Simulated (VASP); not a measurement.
# Al9C in VASP: further runs

Runs on Al9C. Level: PBE. Tasks: single point.

All numbers are computed with VASP 6.6.1; they aren't measurements. Logs are shortened: lines on timing, memory, paths and dates and some standing lists are left out, and cuts for length are marked.

## (1) The cell of the first run

The cell holds a slab with vacuum, 10 atoms: a = 2.854 Å, b = 2.854 Å, c = 35.761 Å, α = 90.00°, β = 90.00°, γ = 120.00°.

## (2) Single point, PBE, collinear spin

INCAR reads:

```
SYSTEM = Al9C
PREC = Accurate
ENCUT = 520
EDIFF = 1E-6
ISMEAR = 0
SIGMA = 0.1
LREAL = .FALSE.
LASPH = .TRUE.
NELM = 200
ALGO = Normal
ISIF = 2
LWAVE = .FALSE.
LCHARG = .FALSE.
ISPIN = 2
MAGMOM = 0 0 0 0 0 0 0 0 0 2
LORBIT = 11
LDIPOL = .TRUE.
IDIPOL = 3
DIPOL = 0.5 0.5 0.409
GGA = PE
NBANDS = 30
GGA_COMPAT = .FALSE.
NELMDL = -8
```

KPOINTS reads:

```
regular mesh
0
G
  9 9 1
  0 0 0
```

POSCAR reads:

```
Al9C
1.0
    2.8535431553      0.0000000000      0.0000000000
   -1.4267715776      2.4712408633      0.0000000000
    0.0000000000      0.0000000000     35.7605581613
Al C
9 1
Direct
    0.3333333333      0.6666666667      0.1118550774
    0.0000000000      0.0000000000      0.1774403133
    0.6666666667      0.3333333333      0.2430255492
    0.0000000000      0.0000000000      0.3086107852
    0.3333333333      0.6666666667      0.3736276285
    0.0000000000      0.0000000000      0.4386134276
    0.6666666667      0.3333333333      0.5047341701
    0.0000000000      0.0000000000      0.5701287275
    0.3333333333      0.6666666667      0.6364709985
    0.5555555556      0.4444444444      0.7212012196
```

Potentials or basis: VASP PAW PBE potentials, release 64 (Al, C).

Launch:

```console
cat potpaw_PBE.64/Al/POTCAR potpaw_PBE.64/C/POTCAR > POTCAR
mpirun -np 1 vasp_std > vasp.out
```

OUTCAR:

```text
SYSTEM = Al9C
   PREC = Accurate
   ENCUT = 520
   EDIFF = 1E-6
   ISMEAR = 0
   LREAL = .FALSE.
   LASPH = .TRUE.
   NELM = 200
   ISIF = 2
   ISPIN = 2
   LORBIT = 11
   GGA = PE
   NELMDL = -8

 ion  position               nearest neighbor table
   1  0.333  0.667  0.112-   2 2.87   2 2.87   2 2.87
   2  0.000  0.000  0.177-   3 2.87   1 2.87   3 2.87   1 2.87   3 2.87   1 2.87
   3  0.667  0.333  0.243-   2 2.87   2 2.87   2 2.87   4 2.87   4 2.87   4 2.87
   4  0.000  0.000  0.309-   5 2.85   5 2.85   5 2.85   3 2.87   3 2.87   3 2.87
   5  0.333  0.667  0.374-   6 2.85   6 2.85   6 2.85   4 2.85   4 2.85   4 2.85
   6  0.000  0.000  0.439-   5 2.85   5 2.85   5 2.85   7 2.88   7 2.88   7 2.88
   7  0.667  0.333  0.505-   8 2.86   8 2.86   8 2.86   6 2.88   6 2.88   6 2.88
   8  0.000  0.000  0.570-   7 2.86   7 2.86   7 2.86   9 2.89   9 2.89   9 2.89
   9  0.333  0.667  0.636-   8 2.89   8 2.89   8 2.89
  10  0.556  0.444  0.721-

  LATTYP: Found a hexagonal cell.
 ALAT       =     2.8535431553
 C/A-ratio  =    12.5319843490

  Lattice vectors:

 A1 = (   2.8535431553,   0.0000000000,   0.0000000000)
 A2 = (  -1.4267715776,   2.4712408633,   0.0000000000)
 A3 = (   0.0000000000,   0.0000000000,  35.7605581613)

Analysis of symmetry for initial positions (statically):
=====================================================================
 Subroutine PRICEL returns:
 Original cell was already a primitive cell.

 Routine SETGRP: Setting up the symmetry group for a
 hexagonal supercell.

 Subroutine GETGRP returns: Found  2 space group operations
 (whereof  2 operations were pure point group operations)
 out of a pool of 24 trial point group operations.

The static configuration has the point symmetry C_1h.

Analysis of symmetry for dynamics (positions and initial velocities):
=====================================================================
 Subroutine PRICEL returns:
 Original cell was already a primitive cell.

 Routine SETGRP: Setting up the symmetry group for a
 hexagonal supercell.

 Subroutine GETGRP returns: Found  2 space group operations
 (whereof  2 operations were pure point group operations)
 out of a pool of 24 trial point group operations.

The dynamic configuration has the point symmetry C_1h.

Analysis of structural, dynamic, and magnetic symmetry:
=====================================================================
 Subroutine PRICEL returns:
[... 181 lines left out ...]
 fundamental gap:      0.0276920712
 Fermi energy:         2.9862064517

 spin component 1

 k-point     1 :       0.0000    0.0000    0.0000
  band No.  band energies     occupation
      1      -8.0607      1.00000
      2      -7.8025      1.00000
      3      -7.4770      1.00000
      4      -7.2801      1.00000
      5      -6.8673      1.00000
      6      -6.1930      1.00000
[... 709 lines left out ...]
     26       4.5971      0.00000
     27       4.8564      0.00000

 [... further k-points ...]

 spin component 2

 k-point     1 :       0.0000    0.0000    0.0000
  band No.  band energies     occupation
      1      -8.0674      1.00000
      2      -7.8025      1.00000
      3      -7.4573      1.00000
      4      -6.9306      1.00000
      5      -6.6281      1.00000
      6      -6.1745      1.00000
[... 709 lines left out ...]
     26       4.5954      0.00000
     27       5.0863      0.00000

 [... further k-points ...]

 [bands above 27 left out]

------------------------ aborting loop because EDIFF is reached ----------------------------------------

 vacuum level on the upper side and lower side of the slab       (xc-potential included)         0.977        -1.071

  FORCE on cell =-STRESS in cart. coord.  units (eV):
  Direction    XX          YY          ZZ          XY          YZ          ZX
  --------------------------------------------------------------------------------------
  -------------------------------------------------------------------------------------
  Total       -4.4369902     -4.4094474     -1.3566895      0.0238528      0.0912507     -0.1580497
  in kB      -28.1900108    -28.0150199     -8.6196023      0.1515466      0.5797529     -1.0041545
  external PRESSURE =     -21.6082110 kB  Pullay stress =       0.0000000 kB

 VOLUME and BASIS-vectors are now :
 -----------------------------------------------------------------------------
  energy-cutoff  :      520.00
  volume of cell :      252.18
      direct lattice vectors                 reciprocal lattice vectors
     2.853543155  0.000000000  0.000000000     0.350441520  0.202327506  0.000000000
    -1.426771578  2.471240863  0.000000000     0.000000000  0.404655012  0.000000000
     0.000000000  0.000000000 35.760558161     0.000000000  0.000000000  0.027963769

 POSITION                                       TOTAL-FORCE (eV/Angst)
 -----------------------------------------------------------------------------------
     -0.00000      1.64749      4.00000        -0.000017      0.000010     -0.090898
      0.00000      0.00000      6.34536         0.001041     -0.000601      0.041943
      1.42677      0.82375      8.69073        -0.003386      0.001955      0.002273
      0.00000      0.00000     11.03609         0.000007     -0.000004     -0.052234
     -0.00000      1.64749     13.36113         0.000243     -0.000140      0.025042
      0.00000      0.00000     15.68506        -0.001667      0.000962      0.135945
      1.42677      0.82375     18.04958         0.014526     -0.008387     -0.128455
      0.00000      0.00000     20.38812        -0.008018      0.004629      0.044192
     -0.00000      1.64749     22.76056         0.046135     -0.026636      0.764557
      0.95118      1.09833     25.79056        -0.048864      0.028211     -0.742365
 -----------------------------------------------------------------------------------
    total drift:                               -0.000116      0.000067      0.000110

  FREE ENERGIE OF THE ION-ELECTRON SYSTEM (eV)
  ---------------------------------------------------
  free  energy   TOTEN  =       -35.8539982950 eV

  energy  without entropy=      -35.8276505190  energy(sigma->0) =      -35.84082441

 vacuum level on the upper side and lower side of the slab         9.056         7.010

 total charge

# of ion       s       p       d       tot
------------------------------------------
    1        0.454   0.307   0.000   0.761
    2        0.432   0.335   0.000   0.767
    3        0.432   0.338   0.000   0.770
    4        0.432   0.332   0.000   0.763
    5        0.428   0.343   0.000   0.771
    6        0.432   0.332   0.000   0.764
    7        0.431   0.338   0.000   0.769
    8        0.433   0.332   0.000   0.765
    9        0.444   0.297   0.000   0.741
   10        1.064   0.873   0.000   1.936
--------------------------------------------------
tot          4.982   3.826   0.000   8.808

 magnetization (x)

# of ion       s       p       d       tot
------------------------------------------
    1       -0.001  -0.001   0.000  -0.002
    2       -0.001  -0.001   0.000  -0.002
    3       -0.002  -0.001   0.000  -0.002
    4       -0.002  -0.001   0.000  -0.003
    5       -0.000  -0.001   0.000  -0.001
    6        0.000  -0.001   0.000  -0.000
    7       -0.000   0.002   0.000   0.001
    8       -0.000   0.002   0.000   0.001
    9       -0.004  -0.003   0.000  -0.007
   10        0.015   0.273   0.000   0.288
--------------------------------------------------
tot          0.005   0.268   0.000   0.273
```

Wall time 48 min (1 thread of Intel Xeon 8259CL, shared host); peak memory 0.69 GiB.

Results:

```yaml
Free_energy: -35.8540 eV
Largest_force: 0.766 eV/Å
Net_moment: 0.52 μB per cell
Site_moments: Al -0.00, +0.00, -0.01 (each value once); C +0.29 μB
Valence_electrons_inside_the_program's_atomic_spheres: Al 0.76, 0.77, 0.74 (each value once); C 1.94
```

Forces on the atoms (eV/Å):
```
Al   0.000  0.000 -0.091
Al   0.001 -0.001  0.042
Al  -0.003  0.002  0.002
Al   0.000  0.000 -0.052
Al   0.000  0.000  0.025
Al  -0.002  0.001  0.136
Al   0.015 -0.008 -0.128
Al  -0.008  0.005  0.044
Al   0.046 -0.027  0.765
C   -0.049  0.028 -0.742
```

Caveat: a moment this small can come from the mesh or the smearing.

## (3) Single point, PBE, collinear spin

INCAR reads:

```
SYSTEM = Al9C
PREC = Accurate ; ENCUT = 520
EDIFF = 1E-6 ; ISMEAR = 0
SIGMA = 0.1 ; LREAL = .False.
LASPH = .True. ; NELM = 200
ALGO = Normal ; ISIF = 2
LWAVE = .False. ; LCHARG = .False.
ISPIN = 2 ; MAGMOM = 0 0 0 0 0 0 0 0 0 2
LORBIT = 11 ; LDIPOL = .True.
IDIPOL = 3 ; DIPOL = 0.5 0.5 0.406
GGA = PE ; NBANDS = 30
GGA_COMPAT = .False. ; NELMDL = -8
```

KPOINTS reads:

```
regular mesh
0
Gamma
  9 9 1
  0 0 0
```

POSCAR: that of step 2 with these lines changed.

```diff
@@ -17,2 +17,2 @@
     0.3333333333      0.6666666667      0.6364709985
-    0.5555555556      0.4444444444      0.7212012196
+    0.5555555556      0.4444444444      0.6960338272
```

Potentials or basis: VASP PAW PBE potentials, release 64 (Al, C).

Launch:

```console
cat potpaw_PBE.64/Al/POTCAR potpaw_PBE.64/C/POTCAR > POTCAR
mpirun -np 1 vasp_std > vasp.out
```

Run time: 27 min. Hardware: 1 thread of Intel Xeon Platinum 8559C (Emerald Rapids), shared host; peak memory 0.69 GiB.

It converged, with:

- Free energy: -37.0995 eV
- Largest force: 1.998 eV/Å
- Net moment: 0.00 μB per cell
- Valence electrons inside the program's atomic spheres: Al 0.76, 0.77, 0.73 (each value once); C 1.98

Forces on the atoms (eV/Å):
```
Al   0.002 -0.001 -0.071
Al   0.002 -0.001  0.053
Al  -0.012  0.007 -0.020
Al   0.001 -0.001 -0.007
Al   0.007 -0.004  0.027
Al   0.000  0.000  0.114
Al   0.017 -0.010 -0.174
Al  -0.027  0.016  0.232
Al   0.046 -0.027  1.844
C   -0.037  0.021 -1.997
```

Levels at points of the mesh, in eV from the Fermi level:
Spin up:
```
           k point  band 11  band 12  band 13  band 14  band 15  band 16  band 17  band 18  band 19  band 20
(0.00, 0.00, 0.00)    -3.89    -2.57    -1.29     0.04     1.44     2.85     3.18     3.26     3.91     4.87
```
Spin down:
| k point | band 13 | band 14 | band 15 | band 16 | band 17 | band 18 |
| --- | --- | --- | --- | --- | --- | --- |
| (0.00, 0.00, 0.00) | -1.29 | 0.04 | 1.44 | 2.86 | 3.18 | 3.26 |

## (4) Single point, PBE, collinear spin

INCAR reads:

```
SYSTEM = Al9C
ALGO     = Normal         ! electronic algorithm
DIPOL    = 0.5 0.5 0.411
EDIFF    = 1E-6           ! SCF threshold, eV
ENCUT    = 520            ! plane-wave cutoff, eV
GGA      = PE             ! functional
GGA_COMPAT= .False.      
IDIPOL   = 3            
ISIF     = 2              ! what is computed and relaxed
ISMEAR   = 0              ! smearing method
ISPIN    = 2              ! spin polarisation
LASPH    = .True.         ! aspherical terms in the spheres
LCHARG   = .False.        ! write CHGCAR
LDIPOL   = .True.       
LORBIT   = 11             ! projections on sites
LREAL    = .False.        ! projectors in reciprocal space
LWAVE    = .False.        ! write WAVECAR
MAGMOM   = 0 0 0 0 0 0 0 0 0 2 ! initial moments
NBANDS   = 30             ! bands
NELM     = 200            ! most SCF steps
NELMDL   = -8           
PREC     = Accurate       ! precision mode
SIGMA    = 0.1            ! smearing width, eV
```

KPOINTS reads:

```
k-points
0
Gamma
  9 9 1
  0 0 0
```

POSCAR: that of step 3 with these lines changed.

```diff
@@ -17,2 +17,2 @@
     0.3333333333      0.6666666667      0.6364709985
-    0.5555555556      0.4444444444      0.6960338272
+    0.7777777778      0.2222222222      0.7407758582
```

Potentials or basis: VASP PAW PBE potentials, release 64 (Al, C).

Launch:

```console
cat potpaw_PBE.64/Al/POTCAR potpaw_PBE.64/C/POTCAR > POTCAR
mpirun -np 1 vasp_std > vasp.out
```

OUTCAR:

```text
SYSTEM = Al9C
   EDIFF = 1E-6
   ENCUT = 520
   GGA = PE
   ISIF = 2
   ISMEAR = 0
   ISPIN = 2
   LASPH = .True.
   LORBIT = 11
   LREAL = .False.
   NELM = 200
   NELMDL = -8
   PREC = Accurate

 ion  position               nearest neighbor table
   1  0.333  0.667  0.112-   2 2.87   2 2.87   2 2.87
   2  0.000  0.000  0.177-   3 2.87   1 2.87   3 2.87   1 2.87   3 2.87   1 2.87
   3  0.667  0.333  0.243-   2 2.87   2 2.87   2 2.87   4 2.87   4 2.87   4 2.87
   4  0.000  0.000  0.309-   5 2.85   5 2.85   5 2.85   3 2.87   3 2.87   3 2.87
   5  0.333  0.667  0.374-   6 2.85   6 2.85   6 2.85   4 2.85   4 2.85   4 2.85
   6  0.000  0.000  0.439-   5 2.85   5 2.85   5 2.85   7 2.88   7 2.88   7 2.88
   7  0.667  0.333  0.505-   8 2.86   8 2.86   8 2.86   6 2.88   6 2.88   6 2.88
   8  0.000  0.000  0.570-   7 2.86   7 2.86   7 2.86   9 2.89   9 2.89   9 2.89
   9  0.333  0.667  0.636-   8 2.89   8 2.89   8 2.89
  10  0.778  0.222  0.741-

  LATTYP: Found a hexagonal cell.
 ALAT       =     2.8535431553
 C/A-ratio  =    12.5319843490

  Lattice vectors:

 A1 = (   2.8535431553,   0.0000000000,   0.0000000000)
 A2 = (  -1.4267715776,   2.4712408633,   0.0000000000)
 A3 = (   0.0000000000,   0.0000000000,  35.7605581613)

Analysis of symmetry for initial positions (statically):
=====================================================================
 Subroutine PRICEL returns:
 Original cell was already a primitive cell.

 Routine SETGRP: Setting up the symmetry group for a
 hexagonal supercell.

 Subroutine GETGRP returns: Found  2 space group operations
 (whereof  2 operations were pure point group operations)
 out of a pool of 24 trial point group operations.

The static configuration has the point symmetry C_1h.
[... 933 lines left out ...]
      4      -6.8716      1.00000
      5      -6.5488      1.00000
      6      -6.1844      1.00000
[... 709 lines left out ...]
     26       4.6752      0.00000
     27       4.8334      0.00000

 [... further k-points ...]

 [bands above 27 left out]

------------------------ aborting loop because EDIFF is reached ----------------------------------------

 vacuum level on the upper side and lower side of the slab       (xc-potential included)         1.007        -0.897

  FORCE on cell =-STRESS in cart. coord.  units (eV):
  Direction    XX          YY          ZZ          XY          YZ          ZX
  --------------------------------------------------------------------------------------
  -------------------------------------------------------------------------------------
  Total       -5.1982271     -5.1619789      0.7183842      0.0313919      0.0026400     -0.0045728
  in kB      -33.0264598    -32.7961600      4.5641881      0.1994455      0.0167732     -0.0290526
  external PRESSURE =     -20.4194772 kB  Pullay stress =       0.0000000 kB

 VOLUME and BASIS-vectors are now :
 -----------------------------------------------------------------------------
  energy-cutoff  :      520.00
  volume of cell :      252.18
      direct lattice vectors                 reciprocal lattice vectors
     2.853543155  0.000000000  0.000000000     0.350441520  0.202327506  0.000000000
    -1.426771578  2.471240863  0.000000000     0.000000000  0.404655012  0.000000000
     0.000000000  0.000000000 35.760558161     0.000000000  0.000000000  0.027963769

 POSITION                                       TOTAL-FORCE (eV/Angst)
 -----------------------------------------------------------------------------------
     -0.00000      1.64749      4.00000         0.000105     -0.000061     -0.126487
      0.00000      0.00000      6.34536        -0.000234      0.000135      0.037359
      1.42677      0.82375      8.69073         0.001086     -0.000627      0.019889
      0.00000      0.00000     11.03609        -0.000767      0.000443     -0.047945
     -0.00000      1.64749     13.36113         0.000075     -0.000044      0.002080
      0.00000      0.00000     15.68506         0.001501     -0.000866      0.116694
      1.42677      0.82375     18.04958        -0.003471      0.002004     -0.106111
      0.00000      0.00000     20.38812         0.003224     -0.001861      0.030033
     -0.00000      1.64749     22.76056        -0.002076      0.001198      0.315572
      1.90236      0.54916     26.49056         0.000557     -0.000322     -0.241084
 -----------------------------------------------------------------------------------
    total drift:                                0.000074     -0.000043     -0.000010

  FREE ENERGIE OF THE ION-ELECTRON SYSTEM (eV)
  ---------------------------------------------------
  free  energy   TOTEN  =       -35.5343656905 eV

  energy  without entropy=      -35.5078234375  energy(sigma->0) =      -35.52109456

 vacuum level on the upper side and lower side of the slab         9.006         7.064

 total charge

# of ion       s       p       d       tot
------------------------------------------
    1        0.454   0.307   0.000   0.761
    2        0.432   0.335   0.000   0.767
    3        0.433   0.337   0.000   0.770
    4        0.432   0.332   0.000   0.764
    5        0.428   0.343   0.000   0.771
    6        0.432   0.331   0.000   0.763
    7        0.432   0.337   0.000   0.769
    8        0.433   0.333   0.000   0.766
    9        0.452   0.299   0.000   0.751
   10        1.067   0.863   0.000   1.930
--------------------------------------------------
tot          4.994   3.818   0.000   8.812

 magnetization (x)

# of ion       s       p       d       tot
------------------------------------------
    1       -0.000  -0.001   0.000  -0.001
    2       -0.000  -0.001   0.000  -0.001
    3       -0.001  -0.000   0.000  -0.001
    4       -0.001  -0.001   0.000  -0.001
    5       -0.000  -0.001   0.000  -0.001
    6       -0.000  -0.001   0.000  -0.001
    7       -0.001   0.000   0.000  -0.001
    8       -0.001   0.000   0.000  -0.001
    9       -0.002  -0.001   0.000  -0.004
   10        0.013   0.249   0.000   0.262
--------------------------------------------------
tot          0.006   0.243   0.000   0.250
```

stdout:

```text
POSCAR found type information on POSCAR AlC
 POSCAR found :  2 types and      10 ions
 scaLAPACK will be used
 LDA part: xc-table for (Slater+PW92), standard interpolation
 POSCAR, INCAR and KPOINTS ok, starting setup
 FFT: planning ... GRIDC
 FFT: planning ... GRID_SOFT
 FFT: planning ... GRID
 WAVECAR not read
 entering main loop
```

Wall time 79 min (1 thread of Intel Xeon 8259CL, shared host); peak memory 0.69 GiB.

Results:

| Item | Value |
| --- | --- |
| Free energy | -35.5344 eV |
| Largest force | 0.316 eV/Å |
| Net moment | 0.47 μB per cell |
| Site moments | Al -0.00; C +0.26 μB |
| Valence electrons inside the program's atomic spheres | Al 0.76, 0.77, 0.75 (each value once); C 1.93 |

Forces on the atoms (eV/Å):
```
Al   0.000  0.000 -0.126
Al   0.000  0.000  0.037
Al   0.001 -0.001  0.020
Al  -0.001  0.000 -0.048
Al   0.000  0.000  0.002
Al   0.002 -0.001  0.117
Al  -0.003  0.002 -0.106
Al   0.003 -0.002  0.030
Al  -0.002  0.001  0.316
C    0.001  0.000 -0.241
```

Levels at points of the mesh, in eV from the Fermi level:
Spin up:
```
           k point  band 12  band 13  band 14  band 15  band 16  band 17  band 18  band 19  band 20  band 21
(0.00, 0.00, 0.00)    -2.56    -1.64    -0.87     0.61     2.12     2.93     2.93     3.44     4.37     5.23
```
Spin down:
```
           k point  band 13  band 14  band 15  band 16  band 17  band 18
(0.00, 0.00, 0.00)    -1.16    -0.34     0.68     2.14     3.30     3.31
```

Caveat: a moment this small can come from the mesh or the smearing.

## (5) Summary

| cell | gap on the mesh (eV) | moment (μB) | largest force (eV/Å) |
| --- | --- | --- | --- |
| as given, atomic positions A | none | 0.52 | 0.77 |
| as given, atomic positions B | none | 0.00 | 2.00 |
| as given, atomic positions C | none | 0.47 | 0.32 |

Alike in all rows: task single point; level PBE; potentials or basis VASP PAW PBE potentials, release 64 (Al, C); spin collinear; k mesh 9 × 9 × 1; cutoff (eV) 520; smearing gaussian 0.1 eV.

Caveats: a moment this small can come from the mesh or the smearing (at least some runs).

Total energies depend on the potentials used, so only differences within one code and one set of settings carry meaning.

The gap in the log of VASP goes by the Fermi energy; the results here count the filled bands.